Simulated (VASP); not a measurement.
# TaO3 (Pm-3m) in VASP: single point with r2SCAN

Aim: the single point of TaO3 with r2SCAN.

Program: VASP 6.6.1. These are calculated values, not measurements. Logs are shortened: lines on timing, memory, paths and dates and some standing lists are left out, and cuts for length are marked.

## (1) The cell of the first run

Symmetry: Pm-3m, No. 221, cubic system. Conventional cell: a = 3.960 Å, b = 3.960 Å, c = 3.960 Å, α = 90.00°, β = 90.00°, γ = 90.00°. Within 2.6 Å of Ta (site symmetry m-3m) lie 6 O at 1.98 Å. Within 2.6 Å of O (site symmetry 4/mmm) lie 2 Ta at 1.98 Å.

## (2) Single point, r2SCAN, collinear spin, ferromagnetic start

The input, POSCAR:

```
TaO3
1.0
    3.9603443700      0.0000000000      0.0000000000
    0.0000000000      3.9603443700      0.0000000000
    0.0000000000      0.0000000000      3.9603443700
Ta O
1 3
Direct
    0.5000000000      0.5000000000      0.5000000000
    0.0000000000      0.5000000000      0.5000000000
    0.5000000000      0.5000000000      0.0000000000
    0.5000000000      0.0000000000      0.5000000000
```

The input, INCAR.step1:

```
  ALGO = Normal
  EDIFF = 1E-4
  ENCUT = 520
  GGA = PE
  ISMEAR = 0
  ISPIN = 2
  LASPH = True
  LCHARG = False
  LMAXMIX = 4
  LREAL = False
  LWAVE = True
  MAGMOM = 0 0.39 0.39 0.39
  NBANDS = 26
  NELM = 150
  PREC = Accurate
  SIGMA = 0.1
```

The input, INCAR.step2:

```
  ALGO = Normal
  EDIFF = 1E-6
  ENCUT = 520
  ISIF = 2
  ISMEAR = 0
  ISPIN = 2
  ISTART = 1
  LASPH = True
  LCHARG = False
  LMAXMIX = 4
  LMIXTAU = True
  LORBIT = 11
  LREAL = False
  LWAVE = False
  MAGMOM = 0 0.39 0.39 0.39
  METAGGA = R2SCAN
  NBANDS = 26
  NELM = 150
  PREC = Accurate
  SIGMA = 0.1
```

The input, KPOINTS:

```
k-points
0
Gamma
  14 14 14
```

Potentials or basis: VASP PAW PBE potentials, release 64 (Ta_pv, O).

The run is started by

```sh
$ cat potpaw_PBE.64/Ta_pv/POTCAR potpaw_PBE.64/O/POTCAR > POTCAR
$ cp INCAR.step1 INCAR
$ mpirun -np 1 vasp_std > vasp.out
$ cp INCAR.step2 INCAR
$ mpirun -np 1 vasp_std > vasp.out
```

OUTCAR:

```text
EDIFF = 1E-6
   ENCUT = 520
   ISIF = 2
   ISMEAR = 0
   ISPIN = 2
   ISTART = 1
   LASPH = True
   LORBIT = 11
   LREAL = False
   METAGGA = R2SCAN
   NELM = 150
   PREC = Accurate

 ion  position               nearest neighbor table
   1  0.500  0.500  0.500-   2 1.98   3 1.98   4 1.98   3 1.98   4 1.98   2 1.98
   2  0.000  0.500  0.500-   1 1.98   1 1.98
   3  0.500  0.500  0.000-   1 1.98   1 1.98
   4  0.500  0.000  0.500-   1 1.98   1 1.98

  LATTYP: Found a simple cubic cell.
 ALAT       =     3.9603443700

  Lattice vectors:

 A1 = (   3.9603443700,   0.0000000000,   0.0000000000)
 A2 = (   0.0000000000,   3.9603443700,   0.0000000000)
 A3 = (   0.0000000000,   0.0000000000,   3.9603443700)

Analysis of symmetry for initial positions (statically):
=====================================================================
 Subroutine PRICEL returns:
 Original cell was already a primitive cell.

 Routine SETGRP: Setting up the symmetry group for a
 simple cubic supercell.

 Subroutine GETGRP returns: Found 48 space group operations
 (whereof 48 operations were pure point group operations)
 out of a pool of 48 trial point group operations.

The static configuration has the point symmetry O_h .

Analysis of symmetry for dynamics (positions and initial velocities):
=====================================================================
 Subroutine PRICEL returns:
 Original cell was already a primitive cell.

 Routine SETGRP: Setting up the symmetry group for a
 simple cubic supercell.

 Subroutine GETGRP returns: Found 48 space group operations
 (whereof 48 operations were pure point group operations)
 out of a pool of 48 trial point group operations.

The dynamic configuration has the point symmetry O_h .

Analysis of structural, dynamic, and magnetic symmetry:
=====================================================================
 Subroutine PRICEL returns:
 Original cell was already a primitive cell.

 Routine SETGRP: Setting up the symmetry group for a
 simple cubic supercell.

 Subroutine GETGRP returns: Found 48 space group operations
 (whereof 48 operations were pure point group operations)
 out of a pool of 48 trial point group operations.

The overall configuration has the point symmetry O_h .

 Subroutine INISYM returns: Found 48 space group operations
 (whereof 48 operations are pure point group operations),
 and found     1 'primitive' translations

----------------------------------------------------------------------------------------

                                     Primitive cell

  volume of cell :      62.1153

  direct lattice vectors                    reciprocal lattice vectors
     3.960344370  0.000000000  0.000000000     0.252503294  0.000000000  0.000000000
     0.000000000  3.960344370  0.000000000     0.000000000  0.252503294  0.000000000
     0.000000000  0.000000000  3.960344370     0.000000000  0.000000000  0.252503294

  length of vectors
     3.960344370  3.960344370  3.960344370     0.252503294  0.252503294  0.252503294

  position of ions in fractional coordinates (direct lattice)
     0.500000000  0.500000000  0.500000000
     0.000000000  0.500000000  0.500000000
     0.500000000  0.500000000  0.000000000
     0.500000000  0.000000000  0.500000000

  ion indices of the primitive-cell ions
   primitive index   ion index
                 1           1
                 2           2
                 3           3
                 4           4

----------------------------------------------------------------------------------------

 KPOINTS: k-points

Automatic generation of k-mesh.
 Grid dimensions read from file:
 generate k-points for:   14   14   14

 Generating k-lattice:

  Cartesian coordinates                     Fractional coordinates (reciprocal lattice)
     0.018035950  0.000000000  0.000000000     0.071428571  0.000000000  0.000000000
     0.000000000  0.018035950  0.000000000     0.000000000  0.071428571  0.000000000
     0.000000000  0.000000000  0.018035950     0.000000000  0.000000000  0.071428571

  Length of vectors
     0.018035950  0.018035950  0.018035950

  Shift w.r.t. Gamma in fractional coordinates (k-lattice)
     0.000000000  0.000000000  0.000000000

 Subroutine IBZKPT returns following result:
 ===========================================

 Found    120 irreducible k-points:

 Following reciprocal coordinates:
            Coordinates               Weight
  0.000000  0.000000  0.000000      1.000000
  0.071429  0.000000  0.000000      6.000000
  0.142857  0.000000  0.000000      6.000000
  0.214286  0.000000  0.000000      6.000000
  0.285714  0.000000  0.000000      6.000000
  0.357143  0.000000  0.000000      6.000000
[... 16 lines left out ...]
  0.285714  0.214286  0.000000     24.000000
  0.357143  0.214286  0.000000     24.000000
 [... further k-points ...]
   k-points           NKPTS =    120   k-points in BZ     NKDIM =    120   number of bands    NBANDS=     26
   number of dos      NEDOS =    301   number of ions     NIONS =      4
   total plane-waves  NPLWV =  27000
   dimension x,y,z NGX =    30 NGY =   30 NGZ =   30
   dimension x,y,z NGXF=    60 NGYF=   60 NGZF=   60
   ions per type =               1   3
   NGX,Y,Z   is equivalent  to a cutoff of  12.59, 12.59, 12.59 a.u.
   NGXF,Y,Z  is equivalent  to a cutoff of  25.19, 25.19, 25.19 a.u.
 SYSTEM =  unknown system
   PREC   = accura    normal or accurate (medium, high low for compatibility)
   ISTART =      1    job   : 0-new  1-cont  2-samecut
   ICHARG =      0    charge: 1-file 2-atom 10-const
   ISPIN  =      2    spin polarized calculation?
   LNONCOLLINEAR =      F non collinear calculations
   LSORBIT =      F    spin-orbit coupling
   LASPH  =      T    aspherical Exc in radial PAW
   ENCUT  =  520.0 eV  38.22 Ry    6.18 a.u.   7.36  7.36  7.36*2*pi/ulx,y,z
   NELM   =    150;   NELMIN=  2; NELMDL=  0     # of ELM steps
   EDIFF  = 0.1E-05   stopping-criterion for ELM
   LREAL  =      F    real-space projection
   EDIFFG = 0.1E-04   stopping-criterion for IOM
   NSW    =      0    number of steps for IOM
   IBRION =     -1    ionic relax: 0-MD 1-quasi-New 2-CG
   NFREE  =      0    steps in history (QN), initial steepest desc. (CG)
   ISIF   =      2    stress and relaxation
   ISYM   =      2    0-nonsym 1-usesym 2-fastsym
   POTIM  = 0.5000    time-step for ionic-motion
   TEBEG  =    0.0;   TEEND  =   0.0 temperature during run
   PSTRESS=    0.0 pullay stress
   NELECT =      29.0000    total number of electrons
   NUPDOWN=      -1.0000    fix difference up-down
   EMIN   =  10.00;   EMAX   =-10.00  energy-range for DOS
   EFERMI =   0.00;   METHOD = LEGACY
   ISMEAR =     0;   SIGMA  =   0.10  broadening in eV -4-tet -1-fermi 0-gaus
   EFERMI_NEDOS =   21; number of points for ismear=-14 and -15
   IALGO  =     38    algorithm
   IMIX   =      4    mixing-type and parameters
     AMIX     =   0.40;   BMIX     =  1.00
     AMIX_MAG =   1.60;   BMIX_MAG =  1.00
  volume/ion in A,a.u.               =      15.53       104.79
  Fermi-wavevector in a.u.,A,eV,Ry     =   1.270012  2.399975 21.945257  1.612931
  Thomas-Fermi vector in A             =   2.403022
   LORBIT       =     11    0 simple, 1 ext, 2 COOP (PROOUT), +10 PAW based schemes
   METAGGA = R2SCAN    functional components
   LHFCALC =     F    Hartree Fock is set to
   AEXX    =    0.0000 exact exchange contribution
   IVDW    =     0    specifies the selected vdW correction
   LEPSILON=     F    determine dielectric tensor
   LRPA    =     F    only Hartree local field effects (RPA)
 spin polarized calculation
 Gauss-broadening in eV      SIGMA  =   0.10
  energy-cutoff  :      520.00
  volume of cell :       62.12
 maximum number of plane-waves:      1743
 NGX is ok and might be reduce to    30
   NGX = 15   NGY = 15   NGZ = 15

 number of electron      28.9999984 magnetization       0.9999982

 Free energy of the ion-electron system (eV)
  ---------------------------------------------------
  ext. energy  EPLUGINS =         0.00000000
  ---------------------------------------------------
  free energy    TOTEN  =       -76.11423925 eV

  energy without entropy =      -76.10471065  energy(sigma->0) =      -76.10947495

 E-fermi :  -1.1256     XC(G=0):  -9.7179

 val. band max:       -1.1314285437   @ k =   0.4286   0.3571   0.2143
 cond. band min:      -1.1241500186   @ k =   0.5000   0.3571   0.2143
 fundamental gap:      0.0072785251
 Fermi energy:        -1.1256120652

 spin component 1

 k-point     1 :       0.0000    0.0000    0.0000
  band No.  band energies     occupation
      1     -36.1192      1.00000
      2     -36.1191      1.00000
      3     -36.1191      1.00000
      4     -20.0403      1.00000
      5     -19.4122      1.00000
      6     -19.4122      1.00000
[... 18 lines left out ...]
     25      15.7784      0.00000
     26      15.7784      0.00000

 k-point     2 :       0.0714    0.0000    0.0000
  band No.  band energies     occupation
      1     -36.1249      1.00000
      2     -36.1190      1.00000
      3     -36.1189      1.00000
      4     -20.0176      1.00000
      5     -19.4112      1.00000
      6     -19.3817      1.00000
[... 18 lines left out ...]
     25      13.9059      0.00000
[... 608 lines left out ...]
     25      15.2054      0.00000
     26      15.3541      0.00000

 k-point    24 :       0.3571    0.2143    0.0000
  band No.  band energies     occupation
      1     -36.2108      1.00000
      2     -36.1610      1.00000
      3     -36.1148      1.00000
      4     -19.6776      1.00000
      5     -19.1273      1.00000
      6     -18.6566      1.00000
[... 18 lines left out ...]
     25      15.2385      0.00000
     26      15.5501      0.00000

 [... further k-points ...]

 spin component 2

 k-point     1 :       0.0000    0.0000    0.0000
  band No.  band energies     occupation
      1     -36.2264      1.00000
      2     -36.2264      1.00000
      3     -36.2263      1.00000
      4     -19.3405      1.00000
      5     -18.6670      1.00000
      6     -18.6670      1.00000
[... 18 lines left out ...]
     25      16.0284      0.00000
     26      16.0284      0.00000

 k-point     2 :       0.0714    0.0000    0.0000
  band No.  band energies     occupation
      1     -36.2317      1.00000
      2     -36.2262      1.00000
      3     -36.2262      1.00000
      4     -19.3168      1.00000
      5     -18.6659      1.00000
      6     -18.6356      1.00000
[... 18 lines left out ...]
     25      13.9134      0.00000
[... 608 lines left out ...]
     25      15.3043      0.00000
     26      15.4386      0.00000

 k-point    24 :       0.3571    0.2143    0.0000
  band No.  band energies     occupation
      1     -36.3103      1.00000
      2     -36.2645      1.00000
      3     -36.2220      1.00000
      4     -18.9539      1.00000
      5     -18.3740      1.00000
      6     -17.8828      1.00000
[... 18 lines left out ...]
     25      15.2882      0.00000
     26      15.6668      0.00000

 [... further k-points ...]

------------------------ aborting loop because EDIFF is reached ----------------------------------------

  FORCE on cell =-STRESS in cart. coord.  units (eV):
  Direction    XX          YY          ZZ          XY          YZ          ZX
  --------------------------------------------------------------------------------------
  -------------------------------------------------------------------------------------
  Total       -1.6017388     -1.6017388     -1.6017388     -0.0000000      0.0000000     -0.0000000
  in kB      -41.3145883    -41.3145883    -41.3145883     -0.0000000      0.0000000     -0.0000000
  external PRESSURE =     -41.3145883 kB  Pullay stress =       0.0000000 kB

 VOLUME and BASIS-vectors are now :
 -----------------------------------------------------------------------------
  energy-cutoff  :      520.00
  volume of cell :       62.12
      direct lattice vectors                 reciprocal lattice vectors
     3.960344370  0.000000000  0.000000000     0.252503294  0.000000000  0.000000000
     0.000000000  3.960344370  0.000000000     0.000000000  0.252503294  0.000000000
     0.000000000  0.000000000  3.960344370     0.000000000  0.000000000  0.252503294

 POSITION                                       TOTAL-FORCE (eV/Angst)
 -----------------------------------------------------------------------------------
      1.98017      1.98017      1.98017         0.000000      0.000000      0.000000
      0.00000      1.98017      1.98017         0.000000      0.000000      0.000000
      1.98017      1.98017      0.00000         0.000000      0.000000      0.000000
      1.98017      0.00000      1.98017         0.000000      0.000000      0.000000
 -----------------------------------------------------------------------------------
    total drift:                                0.000000      0.000000     -0.000000

  FREE ENERGIE OF THE ION-ELECTRON SYSTEM (eV)
  ---------------------------------------------------
  free  energy   TOTEN  =       -76.1142392475 eV

  energy  without entropy=      -76.1047106548  energy(sigma->0) =      -76.10947495

 total charge

# of ion       s       p       d       tot
------------------------------------------
    1        0.360   6.361   2.000   8.721
    2        1.582   3.450   0.000   5.031
    3        1.582   3.450   0.000   5.031
    4        1.582   3.450   0.000   5.031
--------------------------------------------------
tot          5.105  16.710   2.000  23.815

 magnetization (x)

# of ion       s       p       d       tot
------------------------------------------
    1       -0.006  -0.009  -0.128  -0.143
    2        0.006   0.329   0.000   0.335
    3        0.006   0.329   0.000   0.335
    4        0.006   0.329   0.000   0.335
--------------------------------------------------
tot          0.012   0.977  -0.128   0.861
```

It took 7.6 min on 1 thread of AMD EPYC 9R45 (Zen 5), shared host; peak memory 0.37 GiB.

Results:

```
Free energy                                           : -76.1142 eV
Pressure                                              : -4.1 GPa
Band gap on the k mesh                                : zero (filled and empty bands overlap)
Net moment                                            : 1.00 μB per cell
Site moments                                          : Ta -0.14; O +0.34 μB
Valence electrons inside the program's atomic spheres : Ta 8.72; O 5.03
```

Levels at points of the mesh, in eV from the Fermi level:
Spin up:
```csv
k point,band 11,band 12,band 13,band 14,band 15,band 16,band 17,band 18,band 19,band 20
"(0.00, 0.00, 0.00)",-1.36,-1.36,-1.04,-1.04,-1.04,3.31,3.31,3.31,7.08,7.46
"(0.50, 0.00, 0.00)",-2.35,-2.35,-1.57,-1.12,-1.12,3.37,5.72,5.72,7.48,9.45
"(0.50, 0.50, 0.00)",-2.72,-1.92,-1.92,-1.85,-0.42,5.76,5.76,7.20,8.64,10.88
"(0.50, 0.50, 0.50)",-4.42,-4.42,-0.41,-0.41,-0.41,7.23,7.23,7.23,9.69,11.32
```
Spin down:
| k point | band 11 | band 12 | band 13 | band 14 | band 15 | band 16 | band 17 | band 18 |
| --- | --- | --- | --- | --- | --- | --- | --- | --- |
| (0.00, 0.00, 0.00) | -0.33 | -0.33 | -0.32 | -0.32 | -0.32 | 3.12 | 3.12 | 3.12 |
| (0.50, 0.00, 0.00) | -1.88 | -1.50 | -0.59 | -0.30 | -0.30 | 3.18 | 5.93 | 5.93 |
| (0.50, 0.50, 0.00) | -2.03 | -1.55 | -0.99 | -0.99 | 0.71 | 5.97 | 5.97 | 7.40 |
| (0.50, 0.50, 0.50) | -3.84 | -3.84 | 0.72 | 0.72 | 0.72 | 7.42 | 7.42 | 7.42 |

Caveat: the cell stands under tension; the PAW data sets were made with another functional, which shifts forces and pressure a little; spin-orbit coupling is left out, which moves the levels of the heavy elements.
